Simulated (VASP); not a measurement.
# Tl2Pd (I4/mcm) in VASP: relaxation of shape and atoms at fixed volume with PBEsol

Aim: the relaxation of shape and atoms at fixed volume of Tl2Pd with PBEsol.

Program: VASP 6.6.1. These are calculated values, not measurements. Logs are shortened: lines on timing, memory, paths and dates and some standing lists are left out, and cuts for length are marked.

## (1) The cell of the first run

Symmetry: I4/mcm, No. 140, tetragonal system. Conventional cell: a = 6.669 Å, b = 6.669 Å, c = 5.665 Å, α = 90.00°, β = 90.00°, γ = 90.00°. Within 3.8 Å of Tl (site symmetry m2m) lie 4 Pd at 2.86 Å and 11 Tl at 3.12 to 3.59 Å. Pd (site symmetry 422) has 2 Pd at 2.83 Å and 8 Tl at 2.86 Å within 3.7 Å.

## (2) Relaxation of shape and atoms at fixed volume, PBEsol (21.00 Å³/atom)

File INCAR:

```
  PREC = Accurate
  ENCUT = 600
  EDIFF = 1E-6
  ISMEAR = 0
  SIGMA = 0.1
  LREAL = False
  LASPH = True
  NELM = 100
  ALGO = Fast
  ISIF = 4
  LWAVE = False
  LCHARG = False
  GGA = PS
  IBRION = 2
  NSW = 50
  EDIFFG = -0.01
```

File KPOINTS:

```
regular mesh
0
Gamma
  8 8 8
```

File POSCAR:

```
Tl2Pd
1.0
   -3.3345732179      3.3345732179      2.8326864210
    3.3345732179     -3.3345732179      2.8326864210
    3.3345732179      3.3345732179     -2.8326864210
Tl Pd
4 2
Direct
    0.6652417833      0.1652417833      0.8304835666
    0.1652417833      0.3347582167      0.5000000000
    0.3347582167      0.8347582167      0.1695164334
    0.8347582167      0.6652417833      0.5000000000
    0.2500000000      0.2500000000      0.0000000000
    0.7500000000      0.7500000000      0.0000000000
```

Potentials or basis: VASP PAW PBE potentials, release 64 (Tl_d, Pd).

Started as:

```console
$ cat potpaw_PBE.64/Tl_d/POTCAR potpaw_PBE.64/Pd/POTCAR > POTCAR
$ mpirun -np 1 vasp_std > vasp.out
```

OUTCAR:

```text
PREC = Accurate
   ENCUT = 600
   EDIFF = 1E-6
   ISMEAR = 0
   LREAL = False
   LASPH = True
   NELM = 100
   ISIF = 4
   GGA = PS
   IBRION = 2
   NSW = 50
   EDIFFG = -0.01

 ion  position               nearest neighbor table
   1  0.665  0.165  0.830-   5 2.86   6 2.86   5 2.86   6 2.86   3 3.12   3 3.25   3 3.25   2 3.52
                             4 3.52   4 3.52   2 3.52   2 3.59   4 3.59   4 3.59   2 3.59
   2  0.165  0.335  0.500-   6 2.86   5 2.86   5 2.86   6 2.86   4 3.12   4 3.25   4 3.25   3 3.52
                             1 3.52   3 3.52   1 3.52   1 3.59   3 3.59   3 3.59   1 3.59
   3  0.335  0.835  0.170-   5 2.86   6 2.86   5 2.86   6 2.86   1 3.12   1 3.25   1 3.25   4 3.52
                             2 3.52   4 3.52   2 3.52   4 3.59   2 3.59   4 3.59   2 3.59
   4  0.835  0.665  0.500-   5 2.86   6 2.86   6 2.86   5 2.86   2 3.12   2 3.25   2 3.25   3 3.52
                             1 3.52   3 3.52   1 3.52   1 3.59   3 3.59   1 3.59   3 3.59
   5  0.250  0.250  0.000-   6 2.83   6 2.83   1 2.86   3 2.86   2 2.86   2 2.86   4 2.86   4 2.86
                             1 2.86   3 2.86
   6  0.750  0.750  0.000-   5 2.83   5 2.83   1 2.86   3 2.86   2 2.86   4 2.86   2 2.86   4 2.86
                             3 2.86   1 2.86

  LATTYP: Found a body centered tetragonal cell.
 ALAT       =     6.6691464358
 C/A-ratio  =     0.8494899455

  Lattice vectors:

 A1 = (  -3.3345732179,   3.3345732179,   2.8326864210)
 A2 = (   3.3345732179,  -3.3345732179,   2.8326864210)
 A3 = (   3.3345732179,   3.3345732179,  -2.8326864210)

Analysis of symmetry for initial positions (statically):
=====================================================================
 Subroutine PRICEL returns:
 Original cell was already a primitive cell.

 Routine SETGRP: Setting up the symmetry group for a
 body centered tetragonal supercell.

 Subroutine GETGRP returns: Found 16 space group operations
 (whereof  8 operations were pure point group operations)
 out of a pool of 16 trial point group operations.

The static configuration has the point symmetry C_4h.
 The point group associated with its full space group is D_4h.

Analysis of symmetry for dynamics (positions and initial velocities):
=====================================================================
 Subroutine PRICEL returns:
 Original cell was already a primitive cell.

 Routine SETGRP: Setting up the symmetry group for a
 body centered tetragonal supercell.

 Subroutine GETGRP returns: Found 16 space group operations
 (whereof  8 operations were pure point group operations)
 out of a pool of 16 trial point group operations.

[... 121 lines left out ...]
   NUPDOWN=      -1.0000    fix difference up-down
   EMIN   =  10.00;   EMAX   =-10.00  energy-range for DOS
   EFERMI =   0.00;   METHOD = LEGACY
   ISMEAR =     0;   SIGMA  =   0.10  broadening in eV -4-tet -1-fermi 0-gaus
   EFERMI_NEDOS =   21; number of points for ismear=-14 and -15
   IALGO  =     68    algorithm
   IMIX   =      4    mixing-type and parameters
     AMIX     =   0.40;   BMIX     =  1.00
     AMIX_MAG =   1.60;   BMIX_MAG =  1.00
  volume/ion in A,a.u.               =      21.00       141.70
  Fermi-wavevector in a.u.,A,eV,Ry     =   1.358541  2.567270 25.111360  1.845633
  Thomas-Fermi vector in A             =   2.485365
   LORBIT       =      0    0 simple, 1 ext, 2 COOP (PROOUT), +10 PAW based schemes
   GGA     = PS    functional components
   LHFCALC =     F    Hartree Fock is set to
   AEXX    =    0.0000 exact exchange contribution
   IVDW    =     0    specifies the selected vdW correction
   LEPSILON=     F    determine dielectric tensor
   LRPA    =     F    only Hartree local field effects (RPA)
 conjugate gradient relaxation of ions
 non-spin polarized calculation
 RMM-DIIS sequential band-by-band and
 Gauss-broadening in eV      SIGMA  =   0.10
  energy-cutoff  :      600.00
  volume of cell :      125.99
 maximum number of plane-waves:      4240
 NGX is ok and might be reduce to    48
   NGX = 21   NGY = 21   NGZ = 21

--------------------------------------- Ionic step        1  -------------------------------------------

 number of electron      71.9999998 magnetization

 Free energy of the ion-electron system (eV)
  ---------------------------------------------------
  ext. energy  EPLUGINS =         0.00000000
  ---------------------------------------------------
  free energy    TOTEN  =       -23.41406645 eV

  energy without entropy =      -23.40472220  energy(sigma->0) =      -23.40939432

------------------------ aborting loop because EDIFF is reached ----------------------------------------

  FORCE on cell =-STRESS in cart. coord.  units (eV):
  Direction    XX          YY          ZZ          XY          YZ          ZX
  --------------------------------------------------------------------------------------
  -------------------------------------------------------------------------------------
  Total        2.1485677      2.1485677      2.1555732      0.0000000      0.0000000      0.0000000
  in kB       27.3225119     27.3225119     27.4115979      0.0000000      0.0000000      0.0000000
  external PRESSURE =      27.3522072 kB  Pullay stress =       0.0000000 kB
[... 147 lines left out ...]
--------------------------------------- Ionic step        5  -------------------------------------------

 number of electron      71.9999997 magnetization

 Free energy of the ion-electron system (eV)
  ---------------------------------------------------
  ext. energy  EPLUGINS =         0.00000000
  ---------------------------------------------------
  free energy    TOTEN  =       -23.41552534 eV

  energy without entropy =      -23.40635176  energy(sigma->0) =      -23.41093855

 E-fermi :   8.6787     XC(G=0): -11.7332

 val. band max:        8.6651192801   @ k =  -0.3750   0.3750   0.0000
 cond. band min:       8.6815635511   @ k =  -0.3750   0.5000   0.1250
 fundamental gap:      0.0164442709
 Fermi energy:         8.6786895526

 k-point     1 :       0.0000    0.0000    0.0000
  band No.  band energies     occupation
      1      -3.2770      2.00000
      2      -3.1569      2.00000
      3      -3.1256      2.00000
      4      -3.1256      2.00000
      5      -3.0660      2.00000
      6      -3.0443      2.00000
[... 1093 lines left out ...]
     42      13.1848      0.00000
     43      14.4814      0.00000

 [... further k-points ...]

------------------------ aborting loop because EDIFF is reached ----------------------------------------

  FORCE on cell =-STRESS in cart. coord.  units (eV):
  Direction    XX          YY          ZZ          XY          YZ          ZX
  --------------------------------------------------------------------------------------
  -------------------------------------------------------------------------------------
  Total        2.0705702      2.0705702      2.0123066      0.0000000      0.0000000      0.0000000
  in kB       26.3306476     26.3306476     25.5897310      0.0000000      0.0000000      0.0000000
  external PRESSURE =      26.0836754 kB  Pullay stress =       0.0000000 kB
[... 21 lines left out ...]
  FREE ENERGIE OF THE ION-ELECTRON SYSTEM (eV)
  ---------------------------------------------------
  free  energy   TOTEN  =       -23.4155253438 eV

  energy  without entropy=      -23.4063517563  energy(sigma->0) =      -23.41093855

 reached required accuracy - stopping structural energy minimisation
```

OSZICAR:

```text
N       E                     dE             d eps       ncg     rms          rms(c)
DAV:   1     0.503707145172E+03    0.50371E+03   -0.42199E+04  5074   0.184E+03
DAV:   2    -0.687358345902E+01   -0.51058E+03   -0.49966E+03  5283   0.407E+02
DAV:   3    -0.239655051963E+02   -0.17092E+02   -0.16860E+02  5689   0.671E+01
[... 39 lines left out ...]
RMM:   2    -0.234154912526E+02   -0.18431E-03   -0.18593E-03  5074   0.281E-01    0.213E-02
RMM:   3    -0.234155188851E+02   -0.27633E-04   -0.27992E-04  5075   0.107E-01    0.883E-03
RMM:   4    -0.234155237574E+02   -0.48723E-05   -0.51478E-05  4871   0.432E-02    0.721E-03
RMM:   5    -0.234155250108E+02   -0.12534E-05   -0.12374E-05  4186   0.208E-02    0.339E-03
RMM:   6    -0.234155253438E+02   -0.33299E-06   -0.24745E-06  3213   0.915E-03
   5 F= -.23415525E+02 E0= -.23410939E+02  d E =-.145890E-02
```

CONTCAR:

```text
Tl2Pd
   1.00000000000000
    -3.3343417353709599    3.3343417353709599    2.8330797461177806
     3.3343417353709599   -3.3343417353709599    2.8330797461177806
     3.3343417353709599    3.3343417353709599   -2.8330797461177806
  Tl              Pd
     4     2
Direct
     0.6640763978288005    0.1640763978288005    0.8281527956576082
     0.1640763978288005    0.3359236021711994    0.5000000000000000
     0.3359236021711994    0.8359236021711995    0.1718472043423918
     0.8359236021711995    0.6640763978288005    0.5000000000000000
     0.2500000000000000    0.2500000000000000    0.0000000000000000
     0.7500000000000000    0.7500000000000000    0.0000000000000000

  0.00000000E+00  0.00000000E+00  0.00000000E+00
  0.00000000E+00  0.00000000E+00  0.00000000E+00
  0.00000000E+00  0.00000000E+00  0.00000000E+00
  0.00000000E+00  0.00000000E+00  0.00000000E+00
  0.00000000E+00  0.00000000E+00  0.00000000E+00
  0.00000000E+00  0.00000000E+00  0.00000000E+00
```

Run time: 22 min. Hardware: 1 thread of Intel Xeon 8259CL, shared host; peak memory 0.55 GiB.

What came out:

- Free energy: -23.4155 eV
- Energy gained by relaxing: 0.2 meV/atom
- Ionic steps: 5
- Pressure after relaxing: 2.6 GPa
- Largest force after relaxing: 0.007 eV/Å
- Band gap on the k mesh: zero (bands 36 and 37 overlap by 1.82 eV)

Forces in eV/Å, atoms in the order of the input:
```
Tl  -0.005 -0.005  0.000
Tl   0.005 -0.005  0.000
Tl   0.005  0.005  0.000
Tl  -0.005  0.005  0.000
Pd   0.000  0.000  0.000
Pd   0.000  0.000  0.000
```

The path:
```tsv
step	energy change (eV)	largest force (eV/Å)	pressure (GPa)	volume (Å³)
1	0.0000	0.0616	2.74	125.99
2	-0.0006	0.0438	2.69	125.99
3	-0.0012	0.0235	2.65	125.99
4	-0.0014	0.0158	2.58	125.99
5	-0.0015	0.0073	2.61	125.99
```

Final structure:
```
CELL_PARAMETERS angstrom
-3.33434 3.33434 2.83308
3.33434 -3.33434 2.83308
3.33434 3.33434 -2.83308
ATOMIC_POSITIONS crystal
Tl 0.66408 0.16408 0.82815
Tl 0.16408 0.33592 0.50000
Tl 0.33592 0.83592 0.17185
Tl 0.83592 0.66408 0.50000
Pd 0.25000 0.25000 0.00000
Pd 0.75000 0.75000 0.00000
```

Caveat: the PAW data sets were made with another functional, which shifts forces and pressure a little; spin-orbit coupling is left out, which moves the levels of the heavy elements.
